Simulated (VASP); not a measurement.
Shape and ions are relaxed at each volume.

Given:

```cif
data_O4Si2
_chemical_formula_sum 'Si2 O4'
_space_group_name_H-M_alt 'P 1'
_space_group_IT_number 1
_cell_length_a 4.20781
_cell_length_b 4.20781
_cell_length_c 2.69618
_cell_angle_alpha 90.000
_cell_angle_beta 90.000
_cell_angle_gamma 90.000
loop_
_space_group_symop_operation_xyz
  'x, y, z'
loop_
_atom_site_label
_atom_site_type_symbol
_atom_site_fract_x
_atom_site_fract_y
_atom_site_fract_z
_atom_site_occupancy
Si1 Si 0.00000 0.00000 0.00000 1
Si2 Si 0.50000 0.50000 0.50000 1
O1 O 0.30592 0.30592 0.00000 1
O2 O 0.80592 0.19408 0.50000 1
O3 O 0.19408 0.80592 0.50000 1
O4 O 0.69408 0.69408 0.00000 1
```

Method: rev-vdW-DF2, VASP's PBE PAW potentials (set 64) (plane waves; VASP). Numerical set-up: 520 eV cut-off, 5×5×8 Γ-centred mesh, Gaussian smearing of 0.050 eV, potentials Si O.

Task: Give the energy at these volumes per atom, relative to the lowest: 7.47, 7.71, 7.95, 8.18, 8.42 Å³.

Result: 29.5, 7.2, 0.0, 5.3, 21.0 meV/atom. A third-order Birch-Murnaghan fit gives B0 = 278 GPa and B0′ = 5.4.

Measured: bulk modulus 310 GPa at 300 K (computed value off by -10.4 %), as given by arXiv:1001.2066. The calculation is for a static lattice, while the measured bulk modulus holds thermal and zero-point effects. These normally soften a crystal, so they don't explain why the computed value is too low.

The compound is SiO2 in the rutile structure, stishovite, a high-pressure form. It was relaxed first.
